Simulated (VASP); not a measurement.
# FeSi (P2_13) in VASP: single point with r2SCAN

Aim: the single point of FeSi with r2SCAN.

Program: VASP 6.6.1. These are calculated values, not measurements. Logs are shortened: lines on timing, memory, paths and dates and some standing lists are left out, and cuts for length are marked.

## 1. The cell of the first run

It takes space group P2_13 (No. 198, cubic). Conventional cell: a = 4.403 Å, b = 4.403 Å, c = 4.403 Å, α = 90.00°, β = 90.00°, γ = 90.00°. Within 3.0 Å of Fe (site symmetry 3) lie 7 Si at 2.25 to 2.47 Å and 6 Fe at 2.70 Å. Si (site symmetry 3) has 7 Fe at 2.25 to 2.47 Å and 6 Si at 2.73 Å within 3.0 Å.

## 2. Single point, r2SCAN

POSCAR reads:

```
FeSi
1.0
    4.4030938027      0.0000000000      0.0000000000
    0.0000000000      4.4030938027      0.0000000000
    0.0000000000      0.0000000000      4.4030938027
Fe Si
4 4
Direct
    0.8633345224      0.6366654776      0.3633345224
    0.6366654776      0.3633345224      0.8633345224
    0.3633345224      0.8633345224      0.6366654776
    0.1366654776      0.1366654776      0.1366654776
    0.1588618712      0.3411381288      0.6588618712
    0.3411381288      0.6588618712      0.1588618712
    0.6588618712      0.1588618712      0.3411381288
    0.8411381288      0.8411381288      0.8411381288
```

INCAR.step1 reads:

```
SYSTEM = FeSi
PREC = Accurate
ENCUT = 520
ISMEAR = 0
SIGMA = 0.01
LREAL = .FALSE.
LASPH = .TRUE.
NELM = 80
NBANDS = 34
GGA = PE
ALGO = Normal
EDIFF = 1E-4
LWAVE = .TRUE.
LCHARG = .FALSE.
```

INCAR.step2 reads:

```
SYSTEM = FeSi
PREC = Accurate
ENCUT = 520
EDIFF = 1E-6
ISMEAR = 0
SIGMA = 0.01
LREAL = .FALSE.
LASPH = .TRUE.
NELM = 80
ALGO = Normal
ISIF = 2
LWAVE = .FALSE.
LCHARG = .TRUE.
METAGGA = R2SCAN
LMIXTAU = .TRUE.
LELF = .TRUE.
LVHAR = .TRUE.
NBANDS = 34
ISTART = 1
```

KPOINTS reads:

```
regular mesh
0
G
  8 8 8
  0 0 0
```

Potentials or basis: VASP PAW PBE potentials, release 64 (Fe, Si).

Launch:

```console
$ cat potpaw_PBE.64/Fe/POTCAR potpaw_PBE.64/Si/POTCAR > POTCAR
$ cp INCAR.step1 INCAR
$ mpirun -np 1 vasp_std > vasp.out
$ cp INCAR.step2 INCAR
$ mpirun -np 1 vasp_std > vasp.out
```

OUTCAR:

```text
SYSTEM = FeSi
   PREC = Accurate
   ENCUT = 520
   EDIFF = 1E-6
   ISMEAR = 0
   LREAL = .FALSE.
   LASPH = .TRUE.
   NELM = 80
   ISIF = 2
   METAGGA = R2SCAN
   ISTART = 1

 ion  position               nearest neighbor table
   1  0.863  0.637  0.363-   5 2.25   6 2.29   7 2.29   8 2.29   7 2.47   8 2.47   6 2.47   2 2.70
                             2 2.70   3 2.70   4 2.70   3 2.70   4 2.70
   2  0.637  0.363  0.863-   6 2.25   5 2.29   7 2.29   8 2.29   5 2.47   7 2.47   8 2.47   1 2.70
                             1 2.70   3 2.70   3 2.70   4 2.70   4 2.70
   3  0.363  0.863  0.637-   7 2.25   6 2.29   5 2.29   8 2.29   6 2.47   5 2.47   8 2.47   1 2.70
                             4 2.70   2 2.70   2 2.70   1 2.70   4 2.70
   4  0.137  0.137  0.137-   8 2.25   6 2.29   7 2.29   5 2.29   6 2.47   5 2.47   7 2.47   2 2.70
                             3 2.70   1 2.70   3 2.70   1 2.70   2 2.70
   5  0.159  0.341  0.659-   1 2.25   2 2.29   3 2.29   4 2.29   3 2.47   4 2.47   2 2.47   8 2.73
                             6 2.73   6 2.73   8 2.73   7 2.73   7 2.73
   6  0.341  0.659  0.159-   2 2.25   1 2.29   3 2.29   4 2.29   1 2.47   3 2.47   4 2.47   8 2.73
                             5 2.73   5 2.73   7 2.73   7 2.73   8 2.73
   7  0.659  0.159  0.341-   3 2.25   2 2.29   1 2.29   4 2.29   2 2.47   1 2.47   4 2.47   8 2.73
                             8 2.73   5 2.73   6 2.73   6 2.73   5 2.73
   8  0.841  0.841  0.841-   4 2.25   2 2.29   3 2.29   1 2.29   2 2.47   1 2.47   3 2.47   5 2.73
                             6 2.73   7 2.73   7 2.73   5 2.73   6 2.73

  LATTYP: Found a simple cubic cell.
 ALAT       =     4.4030938027

  Lattice vectors:

 A1 = (   4.4030938027,   0.0000000000,   0.0000000000)
 A2 = (   0.0000000000,   4.4030938027,   0.0000000000)
 A3 = (   0.0000000000,   0.0000000000,   4.4030938027)

Analysis of symmetry for initial positions (statically):
=====================================================================
 Subroutine PRICEL returns:
 Original cell was already a primitive cell.

 Routine SETGRP: Setting up the symmetry group for a
 simple cubic supercell.

 Subroutine GETGRP returns: Found 12 space group operations
 (whereof  3 operations were pure point group operations)
 out of a pool of 48 trial point group operations.

The static configuration has the point symmetry C_3 .
 The point group associated with its full space group is T   .

Analysis of symmetry for dynamics (positions and initial velocities):
=====================================================================
 Subroutine PRICEL returns:
 Original cell was already a primitive cell.

 Routine SETGRP: Setting up the symmetry group for a
 simple cubic supercell.

 Subroutine GETGRP returns: Found 12 space group operations
 (whereof  3 operations were pure point group operations)
 out of a pool of 48 trial point group operations.

The dynamic configuration has the point symmetry C_3 .
 The point group associated with its full space group is T   .

 Subroutine INISYM returns: Found 12 space group operations
 (whereof  3 operations are pure point group operations),
 and found     1 'primitive' translations

----------------------------------------------------------------------------------------

                                     Primitive cell

  volume of cell :      85.3638

  direct lattice vectors                    reciprocal lattice vectors
     4.403093803  0.000000000  0.000000000     0.227113036  0.000000000  0.000000000
     0.000000000  4.403093803  0.000000000     0.000000000  0.227113036  0.000000000
     0.000000000  0.000000000  4.403093803     0.000000000  0.000000000  0.227113036

  length of vectors
     4.403093803  4.403093803  4.403093803     0.227113036  0.227113036  0.227113036

  position of ions in fractional coordinates (direct lattice)
     0.863334522  0.636665478  0.363334522
     0.636665478  0.363334522  0.863334522
     0.363334522  0.863334522  0.636665478
     0.136665478  0.136665478  0.136665478
     0.158861871  0.341138129  0.658861871
     0.341138129  0.658861871  0.158861871
     0.658861871  0.158861871  0.341138129
     0.841138129  0.841138129  0.841138129

  ion indices of the primitive-cell ions
   primitive index   ion index
                 1           1
                 2           2
                 3           3
                 4           4
                 5           5
                 6           6
                 7           7
                 8           8

----------------------------------------------------------------------------------------

 KPOINTS: regular mesh

Automatic generation of k-mesh.
 Grid dimensions read from file:
 generate k-points for:    8    8    8

 Generating k-lattice:

  Cartesian coordinates                     Fractional coordinates (reciprocal lattice)
     0.028389129  0.000000000  0.000000000     0.125000000  0.000000000  0.000000000
     0.000000000  0.028389129  0.000000000     0.000000000  0.125000000  0.000000000
     0.000000000  0.000000000  0.028389129     0.000000000  0.000000000  0.125000000

  Length of vectors
     0.028389129  0.028389129  0.028389129

  Shift w.r.t. Gamma in fractional coordinates (k-lattice)
     0.000000000  0.000000000  0.000000000

 Subroutine IBZKPT returns following result:
 ===========================================

 Found     45 irreducible k-points:

 Following reciprocal coordinates:
            Coordinates               Weight
  0.000000  0.000000  0.000000      1.000000
  0.125000  0.000000  0.000000      6.000000
  0.250000  0.000000  0.000000      6.000000
  0.375000  0.000000  0.000000      6.000000
  0.500000  0.000000  0.000000      3.000000
  0.125000  0.125000  0.000000     12.000000
[... 16 lines left out ...]
  0.250000  0.125000  0.125000     24.000000
  0.375000  0.125000  0.125000     24.000000
 [... further k-points ...]
   k-points           NKPTS =     45   k-points in BZ     NKDIM =     45   number of bands    NBANDS=     34
   number of dos      NEDOS =    301   number of ions     NIONS =      8
   total plane-waves  NPLWV =  46656
   dimension x,y,z NGX =    36 NGY =   36 NGZ =   36
   dimension x,y,z NGXF=    72 NGYF=   72 NGZF=   72
   ions per type =               4   4
   NGX,Y,Z   is equivalent  to a cutoff of  13.59, 13.59, 13.59 a.u.
   NGXF,Y,Z  is equivalent  to a cutoff of  27.18, 27.18, 27.18 a.u.
 SYSTEM =  FeSi
   PREC   = accura    normal or accurate (medium, high low for compatibility)
   ISTART =      1    job   : 0-new  1-cont  2-samecut
   ICHARG =      0    charge: 1-file 2-atom 10-const
   ISPIN  =      1    spin polarized calculation?
   LNONCOLLINEAR =      F non collinear calculations
   LSORBIT =      F    spin-orbit coupling
   LASPH  =      T    aspherical Exc in radial PAW
   ENCUT  =  520.0 eV  38.22 Ry    6.18 a.u.   8.19  8.19  8.19*2*pi/ulx,y,z
   NELM   =     80;   NELMIN=  2; NELMDL=  0     # of ELM steps
   EDIFF  = 0.1E-05   stopping-criterion for ELM
   LREAL  =      F    real-space projection
   EDIFFG = 0.1E-04   stopping-criterion for IOM
   NSW    =      0    number of steps for IOM
   IBRION =     -1    ionic relax: 0-MD 1-quasi-New 2-CG
   NFREE  =      0    steps in history (QN), initial steepest desc. (CG)
   ISIF   =      2    stress and relaxation
   ISYM   =      2    0-nonsym 1-usesym 2-fastsym
   POTIM  = 0.5000    time-step for ionic-motion
   TEBEG  =    0.0;   TEEND  =   0.0 temperature during run
   PSTRESS=    0.0 pullay stress
   NELECT =      48.0000    total number of electrons
   NUPDOWN=      -1.0000    fix difference up-down
   EMIN   =  10.00;   EMAX   =-10.00  energy-range for DOS
   EFERMI =   0.00;   METHOD = LEGACY
   ISMEAR =     0;   SIGMA  =   0.01  broadening in eV -4-tet -1-fermi 0-gaus
   EFERMI_NEDOS =   21; number of points for ismear=-14 and -15
   IALGO  =     38    algorithm
   IMIX   =      4    mixing-type and parameters
     AMIX     =   0.40;   BMIX     =  1.00
     AMIX_MAG =   1.60;   BMIX_MAG =  1.00
  volume/ion in A,a.u.               =      10.67        72.01
  Fermi-wavevector in a.u.,A,eV,Ry     =   1.351234  2.553462 24.841979  1.825834
  Thomas-Fermi vector in A             =   2.478673
   LORBIT       =      0    0 simple, 1 ext, 2 COOP (PROOUT), +10 PAW based schemes
   METAGGA = R2SCAN    functional components
   LHFCALC =     F    Hartree Fock is set to
   AEXX    =    0.0000 exact exchange contribution
   IVDW    =     0    specifies the selected vdW correction
   LEPSILON=     F    determine dielectric tensor
   LRPA    =     F    only Hartree local field effects (RPA)
 non-spin polarized calculation
 Gauss-broadening in eV      SIGMA  =   0.01
  energy-cutoff  :      520.00
  volume of cell :       85.36
 maximum number of plane-waves:      2325
 NGX is ok and might be reduce to    36
   NGX = 17   NGY = 17   NGZ = 17

 number of electron      48.0000004 magnetization

 Free energy of the ion-electron system (eV)
  ---------------------------------------------------
  ext. energy  EPLUGINS =         0.00000000
  ---------------------------------------------------
  free energy    TOTEN  =       -94.76451356 eV

  energy without entropy =      -94.76451356  energy(sigma->0) =      -94.76451356

 E-fermi :  10.0961     XC(G=0): -13.9806

 val. band max:       10.0023511915   @ k =   0.3750   0.0000   0.0000
 cond. band min:      10.3291477732   @ k =   0.3750   0.1250   0.0000
 fundamental gap:      0.3267965817
 Fermi energy:        10.0961461832

 k-point     1 :       0.0000    0.0000    0.0000
  band No.  band energies     occupation
      1      -4.1951      2.00000
      2       1.5928      2.00000
      3       1.5928      2.00000
      4       1.5928      2.00000
      5       4.5327      2.00000
      6       4.5327      2.00000
[... 26 lines left out ...]
     33      14.6572      0.00000
     34      14.6572      0.00000

 k-point     2 :       0.1250    0.0000    0.0000
  band No.  band energies     occupation
      1      -4.0697      2.00000
      2       0.7691      2.00000
      3       1.6662      2.00000
      4       2.2107      2.00000
      5       4.0234      2.00000
      6       4.6107      2.00000
[... 26 lines left out ...]
     33      14.7987      0.00000
     34      14.9038      0.00000

 k-point     3 :       0.2500    0.0000    0.0000
  band No.  band energies     occupation
      1      -3.6977      2.00000
      2      -0.2460      2.00000
      3       1.8817      2.00000
      4       2.7262      2.00000
      5       3.7077      2.00000
      6       4.7788      2.00000
[... 26 lines left out ...]
     33      15.0867      0.00000
     34      15.1340      0.00000

 k-point     4 :       0.3750    0.0000    0.0000
  band No.  band energies     occupation
      1      -3.0928      2.00000
      2      -1.3059      2.00000
      3       2.2225      2.00000
      4       2.9798      2.00000
      5       3.6486      2.00000
      6       4.6714      2.00000
[... 26 lines left out ...]
     33      15.3595      0.00000
     34      15.4609      0.00000

 k-point     5 :       0.5000    0.0000    0.0000
  band No.  band energies     occupation
      1      -2.2807      2.00000
      2      -2.2807      2.00000
      3       2.6445      2.00000
      4       2.6445      2.00000
      5       4.1344      2.00000
      6       4.1344      2.00000
[... 621 lines left out ...]
 k-point    22 :       0.1250    0.1250    0.1250
  band No.  band energies     occupation
      1      -3.8209      2.00000
      2       0.5088      2.00000
      3       1.2090      2.00000
      4       2.5051      2.00000
      5       3.9461      2.00000
      6       4.7195      2.00000
[... 26 lines left out ...]
     33      14.6159      0.00000
     34      15.1465      0.00000

 k-point    23 :       0.2500    0.1250    0.1250
  band No.  band energies     occupation
      1      -3.4532      2.00000
      2      -0.1398      2.00000
      3       1.2523      2.00000
      4       2.6500      2.00000
      5       3.7219      2.00000
      6       4.5504      2.00000
[... 26 lines left out ...]
     33      14.8891      0.00000
     34      15.1907      0.00000

 k-point    24 :       0.3750    0.1250    0.1250
  band No.  band energies     occupation
      1      -2.8562      2.00000
      2      -1.1130      2.00000
      3       1.6232      2.00000
      4       2.6581      2.00000
      5       3.4687      2.00000
      6       4.3015      2.00000
[... 26 lines left out ...]
     33      14.7009      0.00000
     34      15.4321      0.00000

 [... further k-points ...]
[... 5 lines left out ...]
  --------------------------------------------------------------------------------------
  -------------------------------------------------------------------------------------
  Total        0.2194991      0.2194991      0.2194991      0.0000000      0.0000000      0.0000000
  in kB        4.1197368      4.1197368      4.1197368      0.0000000      0.0000000      0.0000000
  external PRESSURE =       4.1197368 kB  Pullay stress =       0.0000000 kB

 VOLUME and BASIS-vectors are now :
 -----------------------------------------------------------------------------
  energy-cutoff  :      520.00
  volume of cell :       85.36
      direct lattice vectors                 reciprocal lattice vectors
     4.403093803  0.000000000  0.000000000     0.227113036  0.000000000  0.000000000
     0.000000000  4.403093803  0.000000000     0.000000000  0.227113036  0.000000000
     0.000000000  0.000000000  4.403093803     0.000000000  0.000000000  0.227113036

 POSITION                                       TOTAL-FORCE (eV/Angst)
 -----------------------------------------------------------------------------------
      3.80134      2.80330      1.59980        -0.021296      0.021296     -0.021296
      2.80330      1.59980      3.80134         0.021296     -0.021296     -0.021296
      1.59980      3.80134      2.80330        -0.021296     -0.021296      0.021296
      0.60175      0.60175      0.60175         0.021296      0.021296      0.021296
      0.69948      1.50206      2.90103        -0.000314      0.000314     -0.000314
      1.50206      2.90103      0.69948         0.000314     -0.000314     -0.000314
      2.90103      0.69948      1.50206        -0.000314     -0.000314      0.000314
      3.70361      3.70361      3.70361         0.000314      0.000314      0.000314
 -----------------------------------------------------------------------------------
    total drift:                               -0.000001     -0.000001     -0.000000

  FREE ENERGIE OF THE ION-ELECTRON SYSTEM (eV)
  ---------------------------------------------------
  free  energy   TOTEN  =       -94.7645135552 eV

  energy  without entropy=      -94.7645135552  energy(sigma->0) =      -94.76451356
```

Run time: 5.6 min. Hardware: 1 thread of Intel Xeon Platinum 8488C (Sapphire Rapids), shared host; peak memory 0.28 GiB.

Results:

| Property | Result |
| --- | --- |
| Free energy | -94.7645 eV |
| Pressure | 0.4 GPa |
| Largest force | 0.037 eV/Å |
| Band gap on the k mesh | 0.33 eV, indirect (least direct gap 0.33 eV) |

Forces on the atoms (eV/Å):
```
Fe  -0.021  0.021 -0.021
Fe   0.021 -0.021 -0.021
Fe  -0.021 -0.021  0.021
Fe   0.021  0.021  0.021
Si   0.000  0.000  0.000
Si   0.000  0.000  0.000
Si   0.000  0.000  0.000
Si   0.000  0.000  0.000
```

Levels at points of the mesh, in eV from the valence-band top:
```tsv
k point	band 21	band 22	band 23	band 24	band 25	band 26	band 27	band 28
(0.00, 0.00, 0.00)	-0.38	-0.38	-0.12	-0.12	0.85	0.85	0.85	3.41
(0.50, 0.00, 0.00)	-0.48	-0.48	-0.05	-0.05	0.37	0.37	1.96	1.96
(0.50, 0.50, 0.00)	-1.10	-1.10	-0.44	-0.44	0.81	0.81	1.56	1.56
(0.50, 0.50, 0.50)	-0.79	-0.79	-0.79	-0.79	0.73	0.73	0.73	0.73
```

Caveat: the PAW data sets were made with another functional, which shifts forces and pressure a little. A k mesh can miss the band edges.
